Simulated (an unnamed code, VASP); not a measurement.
# TiAl in two plane-wave programs, part 2 of 2

One calculation is typed for both programs; each brings its own data sets. How far apart do they land? The cell is taken from a series of runs on this material, whose earlier steps may have relaxed, scaled, displaced or heated it; both programs get it as it stands.

VASP 6.6.1 and the unnamed code.

So far: The structure; VASP: zone-centre phonons, LDA.

### 3. The unnamed code: zone-centre phonons, LDA

Level of this step: the unnamed code beside VASP: Kohn-Sham DFT, plane waves, LDA (unnamed code).

The unnamed code runs on its default PAW (the set named soft_2) files.

The same cell, functional (in two slightly different forms), mesh and smearing now go to the unnamed code, which takes its cutoff from its data sets.

Input file input.yaml:

```yaml
crystal:
  lattice:
    - [2.7663336453, 0.0, 0.0]
    - [0.0, 2.7663336453, 0.0]
    - [0.0, 0.0, 3.9982829027]
  atoms:
    - { symbol: Ti, position: [0.5, 0.5, 0.5] }
    - { symbol: Al, position: [0.0, 0.0, 0.0] }
kpoints:
  mp_grid: { grid: [16, 16, 10] }
hamiltonian:
  xc: lda
scf:
  occupations: { method: methfessel_paxton, width: 0.2 }
output:
  eigenvalues: true
phonons:
  method: dfpt
```

Started as:

```sh
$ dft run input.yaml --threads 4 --pin off --max-ram 7168MiB --backend cpu --events-out ev --progress --plain --runs-dir out
```

Numbers of over 12 decimals in the logs are rounded to 6 here.

Output:

```text
zone centre: on kpoints.mp_grid the ground state, and the responses unless they are solved on pairs of k-points, stand on 486 of the mesh's 2560 k-points, reduced under 8 symmetry operations, with k and −k counted as one. Each operation leaves every solved displacement unchanged or reverses it
Engine: dft, aarch64-unknown-linux-gnu
Pseudopotentials: kind: paw
Pseudopotential: Ti, paw, valence charge 12, recommended cutoff 420 eV (normal), Ti.paw
Pseudopotential: Al, paw, valence charge 3, recommended cutoff 420 eV (normal), Al.paw
Functional definition: SPW92
  exchange = slater_x
  correlation = pw_c
Crystal: 2 atoms, lattice volume = 30.597 Å³
Basis set: ecut = 420 eV, 617 PW (Γ), exchange–correlation on 40×40×54 points (8 copies of the dense FFT grid, shifted against one another)
Bands: 12, of which v1, the nominal top of the filled ones, is band 8 counted from 1 (7 counted from 0)
Symmetry: 16 space group operations
k-points: 486 of 2560 (irreducible under 8 space group operations)
Non-local potential: Ti, projectors of the file, l = 0: 3, l = 1: 2, l = 2: 3, l = 3: 1
Non-local potential: Al, projectors of the file, l = 0: 2, l = 1: 2, l = 2: 1
PAW form: soft (Blöchl's): semilocal exchange-correlation on the pseudo side does not see the compensation charge
PAW frozen core: Ti, regenerated for the run's functional, and the local potential with it (the file was generated under x = pbe(κ = 0.804, μ = 0.219515), c = pbe(β = 0.066725))
PAW frozen core: Al, regenerated for the run's functional, and the local potential with it (the file was generated under x = pbe(κ = 0.804, μ = 0.219515), c = pbe(β = 0.066725))
PAW one-centre angular grid: Ti, 590 points (default); XC on 64 Gauss nodes
PAW one-centre angular grid: Al, 110 points (default); XC on 64 Gauss nodes
Initial density: superposition of atomic densities (neutral atoms: chi_scale 0, normalization atom), corrected by the library's trained network
Initial wavefunctions: pseudopotential atomic-orbital guess
Functional: x = slater, c = lda
SCF iter   1: F=—  HF=-2964.028745 eV  |F-HF|=—  |Δ(HF+E_count)|=         —  Δρ=5.73e-3  dr2=1.39e-2  ethr=1.77e-3  ⟨swp⟩=5.0  Hψ=29183  notcnv=0
preconditioner: auto → none  [metal: Δε(μ)=0.006 eV  Ē_g=5.486 eV  σ=0.200 eV  W_gap=0.03  n_scr=6 (ndim 8)  ℏωp=17.8 eV  f_vac=0.000  D(μ)=1.84/eV (n_scr^D=20)  sad-step TF]
SCF iter   2: F=—  HF=-2964.027250 eV  |F-HF|=—  |Δ(HF+E_count)|=   1.49e-3  S|Δr|=    0.00e0  Δρ=3.91e-3  dr2=8.67e-3  ethr=9.26e-5  ⟨swp⟩=1.0  Hψ=9720  notcnv=0
SCF iter   3: F=—  HF=-2964.025531 eV  |F-HF|=—  |Δ(HF+E_count)|=   1.72e-3  S|Δr|=    0.00e0  Δρ=4.02e-4  dr2=2.85e-5  ethr=5.78e-5  ⟨swp⟩=1.7  Hψ=6496  notcnv=0
SCF iter   4: F=—  HF=-2964.025538 eV  |F-HF|=—  |Δ(HF+E_count)|=   6.86e-6  S|Δr|=    0.00e0  Δρ=8.71e-5  dr2=2.36e-6  ethr=1.90e-7  ⟨swp⟩=2.3  Hψ=8168  notcnv=0
SCF iter   5: F=—  HF=-2964.025539 eV  |F-HF|=—  |Δ(HF+E_count)|=   6.30e-7  S|Δr|=    0.00e0  Δρ=1.70e-5  dr2=6.25e-8  ethr=1.57e-8  ⟨swp⟩=2.1  Hψ=7221  notcnv=0
SCF iter   6: F=—  HF=-2964.025539 eV  |F-HF|=—  |Δ(HF+E_count)|=   1.78e-7  S|Δr|=    0.00e0  Δρ=1.70e-6  dr2=1.01e-9  ethr=4.17e-10  ⟨swp⟩=2.3  Hψ=8100  notcnv=0
SCF iter   7: F=-2964.025539 eV  HF=-2964.025539 eV  |F-HF|=2.27e-12  |Δ(HF+E_count)|=  1.86e-10  S|Δr|=    0.00e0  Δρ=2.50e-7  dr2=6.44e-12  ethr=1.00e-12  ⟨swp⟩=3.9  Hψ=24286  notcnv=0
the search or the solves at the SCF's close seem to have found levels that the self-consistency loop had missed (the run counts 3). By its estimate they hold under 1e-12 electrons; where the run keeps them, the occupations were computed again with them
SCF 1 converged in 7 iterations: F = -2964.025539 eV  dr2 = 6.44e-12
  greatest PAW one-centre occupation: 0.999 electrons in one spin orbital (limit 2), on the Ti atom at site 0 (counted from 0), in its partial waves of l = 0
DFPT response loops at Γ: preconditioner auto → Kerker (q_TF=auto, 2.423 Å⁻¹) (partly filled bands, converged f_vac=0.000); β = 1.00, the filter's whole step (`scf.mixing.beta` (0.50) is not read by the response loops under this deck's `scf.mixing.preconditioner`; to damp them name `kerker` or `kerker_dos`, under which they read `scf.mixing.beta`, and type it under 1.00, their step now; both keys bind the ground state too); Broyden in place of MSR1
SCF converged after 7 iterations
Stability not checked: this state was not tested for a lower state beside it, because cold or Methfessel-Paxton smearing, or corrected tetrahedra, fill the levels in a way that the test cannot read (fill_not_monotonic; see scf.lower_state_search)
Free energy (F): -2964.025539 eV
Harris-Foulkes:  -2964.025539 eV  (|F-HF|=2.27e-12)
Internal energy: -2964.024684 eV  (E = F + TS)
E sigma→0 (E₀):  -2964.025325 eV
Entropy (-TS):   -0.000855 eV (-0.427 meV/atom)
Fermi energy:    11.471670 eV
--- Per-component energies (eV) ---
  E_band       = -153.848278
  E_kinetic    = 298.708552
  E_local      = -1053.928438  (includes V_loc(G=0)·N_el)
  E_nonlocal   = 24.004088
  E_hartree    = 453.386225
  E_xc         = -137.305808
  E_vxc        = -152.610409  (∫ρ·V_xc dr)
  E_paw        = -1443.187256  (= ΣΔE_a)
  E_vpaw       = -176.794583  (= ΣTr[D̂ρ^β])
  E_aug_tail   = 0.000102  (compensation charges beyond the density's cutoff)
  E_ewald      = -1106.083814
  E_core_change = 0.381667  (= ΣΔE_core)
  E_smearing   = -0.000855  (= −TS)
  E_closure    = 0.000000  (closes the sum)
  Σ components = -2964.025539   (vs F -2964.025539, Δ=0.00e0)
--- Band table (eV; the first three rows and the last of 486) ---
  k-point 0: bands = [... 4 lower, 2.2387, 9.4975, 10.5556, 11.2254, 13.7697, 13.7697, 14.9639, 18.0528]
  k-point 1: bands = [... 4 lower, 2.3355, 9.1205, 10.5720, 11.3875, 13.7304, 13.7304, 14.9654, 18.3532]
  k-point 2: bands = [... 4 lower, 2.6168, 8.2942, 10.6157, 11.6597, 13.6316, 13.6316, 14.9691, 19.1242]
  k-point 485: bands = [... 4 lower, 8.7684, 9.1061, 9.1061, 13.5327, 13.7295, 14.2864, 15.9606, 15.9606]
--- Phonons (Γ-DFPT): 4 representative perturbations + reference, on 486 of 2560 k-points (Σ response iterations 12) ---
  k mesh reduced under 8 symmetry operations, with k and −k counted as one. Each operation leaves every solved displacement unchanged or reverses it
  ASR residual: 5.060e-5 → 0.000e0 eV/Å²; symmetrization residual: 8.648e-6 eV/Å²
  ASR residual per site (eV/Å²): 2.93e-5 5.06e-5
  Γ frequencies (cm⁻¹): 0.00 0.00 0.00 274.94 274.94 317.90
  non-analytic LO–TO correction: not included (Born effective charges unavailable; polar crystals: no LO–TO splitting at Γ)
```

The job ended after 14 s (4 threads of Arm Neoverse V2, shared host; peak memory 0.82 GiB).

The column dr2 measures how far the density is from self-consistency, as an energy; F and HF (Harris–Foulkes) agree once it is small.

### 4. Comparison

Known differences besides the potentials themselves: the two LDA forms differ slightly; the cutoff is 420 eV in the unnamed code and 500 eV in VASP; VASP's log shows a relativistic correction to its local exchange, the unnamed code's none. Total energies have different zeros and are not compared.

The two programs side by side:

| quantity | unnamed code | VASP | difference |
| --- | --- | --- | --- |
| optical mode 1 to 2 (cm⁻¹) | 274.9 | 275.4 | -0.15 % |
| optical mode 3 (cm⁻¹) | 317.9 | 319.2 | -0.42 % |

Modes are paired by rising frequency, not by their patterns, so a pair may set unlike modes beside each other; they are those without the splitting of longitudinal modes.

### 5. Summary of results

```json
{
 "r.m.s. difference of the optical zone-centre modes, each program's sorted by frequency (zone-centre phonons, LDA)": "0.85 cm⁻¹"
}
```

What this shows: The r.m.s. difference of the optical zone-centre modes, each program's sorted by frequency is 0.85 cm⁻¹ (zone-centre phonons, LDA). How closely two codes agree says nothing of how well the functional describes the real material.

[Lines on the potential files, build, host, timing and source positions are cut from VASP's logs without a mark.]

[Logs are printed without paths, hosts, clocks, repeated set-up lines and the standing remarks that a program may print on its own settings, such as how far it seeks lower states.]

[Hosts, paths, dates, database ids (printed as entryN), source tags and the programs' standing remarks are cut or masked in the printed files.]

[VASP runs that did not converge can be left out without a line of their own.]
